Titanium nitride has the rocksalt structure, with six nitrogen neighbours around each titanium; along [111] it is a stack of alternating Ti and N layers. Its nine valence electrons per formula unit fill the N 2s and N 2p bands and leave one for the Ti 3d t2g band, so the compound is a metal. Over most of the zone p and d states mix into covalent bonds, but at Γ inversion symmetry keeps them apart. The distance between the two threefold levels there shows rather directly how far N 2p lies below Ti 3d.

Both levels were sought by angle-resolved photoemission in "Momentum-resolved electronic structures and strong electronic correlations in graphene-like nitride superconductors" (2024, arXiv:2405.18150). The samples were epitaxial (111) films on sapphire, exposed to air and then annealed in vacuum. At Γ̄, the centre of the surface zone, the conduction band bottom was read near −0.49 eV and the valence band top near −2.46 eV from the Fermi level, 1.97 eV apart. The whole bulk line Γ–L projects onto Γ̄. Along it the d band is lowest and the p band highest at Γ, so the bulk Γ levels are the natural partners of the two readings.

The paper's own calculations, made with Quantum ESPRESSO, give −0.63 and −2.03 eV without a Hubbard U, and −0.54 and −2.46 eV with U = 8.5 eV. From this match it concludes that TiN is strongly correlated. The question here is how near one comes with no U at all.

The runs used VASP. The cell was relaxed with PBEsol, a functional chosen for lattice constants, and three functionals were then applied at that fixed geometry. LDA and PBE are the inexpensive baseline and were expected to leave the filled p states too close to the d states. r2SCAN, which also depends on the kinetic energy density, was expected to push the p states down for a moderate extra cost. Hybrid functionals or GW would be the next, much dearer step.

In the PBE run, the 16×16×16 mesh and the smearing SIGMA = 0.1 determine the Fermi level. The two results are read from the Γ line near the end: subtracting the Fermi energy from 9.7196 gives the N 2p level, and from 11.1599 the t2g level. The −5.4626 before them is N 2s.

The input:

    === INCAR ===
    PREC = Accurate
    ENCUT = 520
    EDIFF = 1E-6
    ISMEAR = 1
    SIGMA = 0.1
    LREAL = F
    LASPH = T
    NELM = 80
    ALGO = Normal
    ISIF = 2
    LWAVE = F
    LCHARG = F
    LMAXMIX = 4
    GGA = PE
    NBANDS = 16
    === KPOINTS ===
    Automatic mesh
    0
    Gamma
      16 16 16
    === KPOINTS_OPT ===
    explicit points
    252
    Reciprocal
     0.0000000000  0.0000000000  0.0000000000 1
     0.0357142857  0.0000000000  0.0357142857 1
     0.0714285714  0.0000000000  0.0714285714 1
     0.1071428571  0.0000000000  0.1071428571 1
     0.1428571429  0.0000000000  0.1428571429 1
     0.1785714286  0.0000000000  0.1785714286 1
    [...]
    === POSCAR ===
    TiN
    1.0
        0.0000000000      2.1029354761      2.1029354761
        2.1029354761      0.0000000000      2.1029354761
        2.1029354761      2.1029354761      0.0000000000
      Ti              N
         1     1
    Direct
         0.0000000000000000    0.0000000000000000    0.0000000000000000
         0.5000000000000000    0.5000000000000000    0.5000000000000000
    === PAW datasets ===
    Ti_sv N (PBE set)

Command:

    mpirun -np 1 vasp_std > vasp.out

Output ([...] marks what is left out):

    --- OSZICAR ---
    N       E                     dE             d eps       ncg     rms          rms(c)
    [...]
    DAV:  13    -0.196200797397E+02   -0.34291E-05   -0.34676E-05  5856   0.796E-02    0.131E-02
    DAV:  14    -0.196200794406E+02    0.29918E-06   -0.34759E-06  5040   0.232E-02
       1 F= -.19620079E+02 E0= -.19619619E+02  d E =-.138087E-02
    --- OUTCAR ---
    The static configuration has the point symmetry O_h .
     Subroutine INISYM returns: Found 48 space group operations
     Found    145 irreducible k-points:
       k-points           NKPTS =    145   k-points in BZ     NKDIM =    145   number of bands    NBANDS=     16
    [...]
     Fermi energy:        11.8113640450
    [...]
    [levels in eV at the symmetry points, from vasprun.xml: bands up to no. 8 | those above; the bands overlap]
      Γ    -5.4626   9.7196   9.7196   9.7196  |  11.1599  11.1599  11.1599
      K    -3.5896   5.8703   6.0007   7.2430  |  11.3149  13.8540  14.1997
      L    -2.8929   3.5566   6.1817   6.1817  |  13.5498  13.5498  14.2484
      U    -3.5896   5.8703   6.0007   7.2430  |  11.3149  13.8540  14.1997
      W    -3.5469   6.2367   6.2367   6.3176  |  12.7532  12.7532  14.2818
      X    -4.0403   5.9044   8.5273   8.5273  |   8.6218  13.5007  14.2779

The r2SCAN run changes the functional and, with LMIXTAU, lets the kinetic energy density take part in the mixing between steps. It needed 21 self-consistency steps instead of 14.

The input, as changes against the previous one (- removed, + added):

    -INCAR: GGA = PE
    +INCAR: LMIXTAU = T
    +INCAR: METAGGA = R2SCAN

Command:

    mpirun -np 1 vasp_std > vasp.out

What it prints ([...] marks what is left out):

    --- OSZICAR ---
    N       E                     dE             d eps       ncg     rms          rms(c)
    [...]
    DAV:  20    -0.260035260785E+02   -0.10023E-05   -0.46886E-09  2480   0.938E-04    0.195E-04
    DAV:  21    -0.260035257684E+02    0.31009E-06   -0.24637E-09  2488   0.810E-04
       1 F= -.26003526E+02 E0= -.26003095E+02  d E =-.129235E-02
    --- OUTCAR ---
    The static configuration has the point symmetry O_h .
     Subroutine INISYM returns: Found 48 space group operations
     Found    145 irreducible k-points:
       k-points           NKPTS =    145   k-points in BZ     NKDIM =    145   number of bands    NBANDS=     16
    [...]
     Fermi energy:        12.0180039522
    [...]
    [levels in eV at the symmetry points, from vasprun.xml: bands up to no. 8 | those above; the bands overlap]
      Γ    -6.4160   9.5840   9.5840   9.5840  |  11.3627  11.3627  11.3627
      K    -4.5902   5.6908   5.7881   7.0337  |  11.5073  14.1153  14.4687
      L    -3.8684   3.3313   5.9502   5.9502  |  13.8101  13.8101  14.5393
      U    -4.5902   5.6908   5.7881   7.0337  |  11.5073  14.1153  14.4687
      W    -4.5490   6.0519   6.0519   6.0902  |  12.9816  12.9816  14.5467
      X    -5.0496   5.6693   8.3461   8.3461  |   8.7947  13.7319  14.5426

The LDA run goes back to a simpler functional and takes datasets made for it.

The input, as changes against the previous one (- removed, + added):

    -INCAR: LMIXTAU = T
    -INCAR: METAGGA = R2SCAN
    -PAW: Ti_sv N (PBE set)
    +PAW: Ti_sv N (LDA set)

Launched with:

    mpirun -np 1 vasp_std > vasp.out

Printed output ([...] marks what is left out):

    --- OSZICAR ---
    N       E                     dE             d eps       ncg     rms          rms(c)
    [...]
    DAV:  14    -0.216643420660E+02    0.66899E-05   -0.10052E-05  5936   0.429E-02    0.741E-03
    DAV:  15    -0.216643417915E+02    0.27452E-06   -0.19244E-06  5040   0.114E-02
       1 F= -.21664342E+02 E0= -.21663866E+02  d E =-.142597E-02
    --- OUTCAR ---
    The static configuration has the point symmetry O_h .
     Subroutine INISYM returns: Found 48 space group operations
     Found    145 irreducible k-points:
       k-points           NKPTS =    145   k-points in BZ     NKDIM =    145   number of bands    NBANDS=     16
    [...]
     Fermi energy:        11.5285960383
    [...]
    [levels in eV at the symmetry points, from vasprun.xml: bands up to no. 8 | those above; the bands overlap]
      Γ    -5.4609   9.4949   9.4949   9.4949  |  10.8579  10.8579  10.8579
      K    -3.5586   5.6280   5.7834   6.9994  |  11.0347  13.5844  13.9376
      L    -2.8214   3.3098   5.9181   5.9181  |  13.2757  13.2757  13.9867
      U    -3.5586   5.6280   5.7834   6.9994  |  11.0347  13.5844  13.9376
      W    -3.5141   6.0085   6.0085   6.0686  |  12.4793  12.4793  14.0193
      X    -4.0269   5.7008   8.3082   8.3082  |   8.3118  13.2167  14.0154

Negative energies in the comparison lie below the Fermi level.

quantity                                unit  measured  LDA at the PBEsol cell: value, miss  PBE at the PBEsol cell: value, miss  r2SCAN at the PBEsol cell: value, miss
Ti 3d t2g level at Γ                    eV    ≈−0.49    −0.67, −0.18                         −0.65, −0.16                         −0.66, −0.17
N 2p valence top at Γ                   eV    ≈−2.46    −2.03, +0.43                         −2.09, +0.37                         −2.43, +0.026

The LDA and PBE levels lie within 0.06 eV of the paper's own values without U, so the baseline is reproduced. Both put the valence top about 0.4 eV too high. r2SCAN brings it to within 0.03 eV of the measurement, closer than a reading given only as "near" can test, and closer than the smeared Fermi level may be trusted. The conduction band bottom is 0.16 to 0.18 eV too deep in all three.

The separation of the two levels does not depend on the Fermi level and is the stricter test. The outputs give 1.36 eV in LDA, 1.44 eV in PBE and 1.78 eV in r2SCAN, which is 0.61, 0.53 and 0.19 eV short of experiment. The r2SCAN valence top is thus a partial success: most of the missing separation is recovered, and the remainder shows up in the conduction band. The paper's calculation with U = 8.5 eV reaches 1.92 eV and does better on this count.

Several causes can be limited. Vacancies or other doping would shift the Fermi level and move both levels the same way, which cannot mend a separation that is too small. Film thickness is an unlikely culprit, since the paper finds similar bands at about 10 and 75 nm. Spin-orbit coupling, absent from the runs, should amount to hundredths of an eV in such light elements. The nuclei are static in the model; vibrations usually narrow such separations, so including them would probably enlarge the deficit.

The geometry is less easily dismissed. The PBEsol lattice constant is 4.206 Å, against 4.238 Å in the database cell used as the start, and the volume is 2.3 % smaller. The film is almost fully relaxed, with layer spacings within about 0.2 % of bulk, so it does not share this compression. A shift of the order of 0.1 eV is conceivable, with a sign that these runs do not fix; repeating them at 4.238 Å would show it. The common cell cannot explain the 0.34 eV by which r2SCAN widens the separation relative to PBE.

That widening bears on the paper's argument. Its scan of U moves mainly the valence top, and r2SCAN moves the same level the same way without any U: by 0.34 eV from PBE, against 0.43 eV for U = 8.5 eV in the paper. The depth of the N 2p states is therefore no unique gauge of the repulsion between Ti 3d electrons; it also responds to the general error of simple functionals in placing p against d states. The paper's resonant photoemission gives a separate U of 6.26 ± 0.04 eV, on the assumption that the uncorrelated 3d energy is zero. Such an Auger-derived U need not equal the parameter of a DFT+U calculation, so the gap between 6.26 and 8.5 eV refutes neither, but it gives the larger value little support. The authors note the difference and take both values as signs of strong correlation.

The largest doubt concerns what was read at Γ̄. The paper itself notes that photoemission at low photon energy mixes nearly the whole range of kz. It also reports that bands calculated with U = 8.5 eV in the plane kz = 0, and along one direction in the plane kz = π as well, agree with the spectra; that fits an origin of the edges at Γ but does not fix kz. From Γ to L the p band top falls by 3.5 to 3.6 eV and the d band bottom rises by about 2.4 eV in all three calculations. Any weight from away from Γ would make the valence top look deeper and the conduction bottom shallower, which is the direction of every miss in the comparison. The effect may be small, because bands are flat at their edges and Γ then dominates the signal. A series of photon energies high enough to resolve kz, following both edges through Γ, would decide whether 1.97 eV is the bulk separation; until then, a U fitted to it carries the same uncertainty.

1 further measured value of the paper is not compared: no like quantity was computed, the conditions lie outside the computed range, the units could not be converted, or the value follows from others.
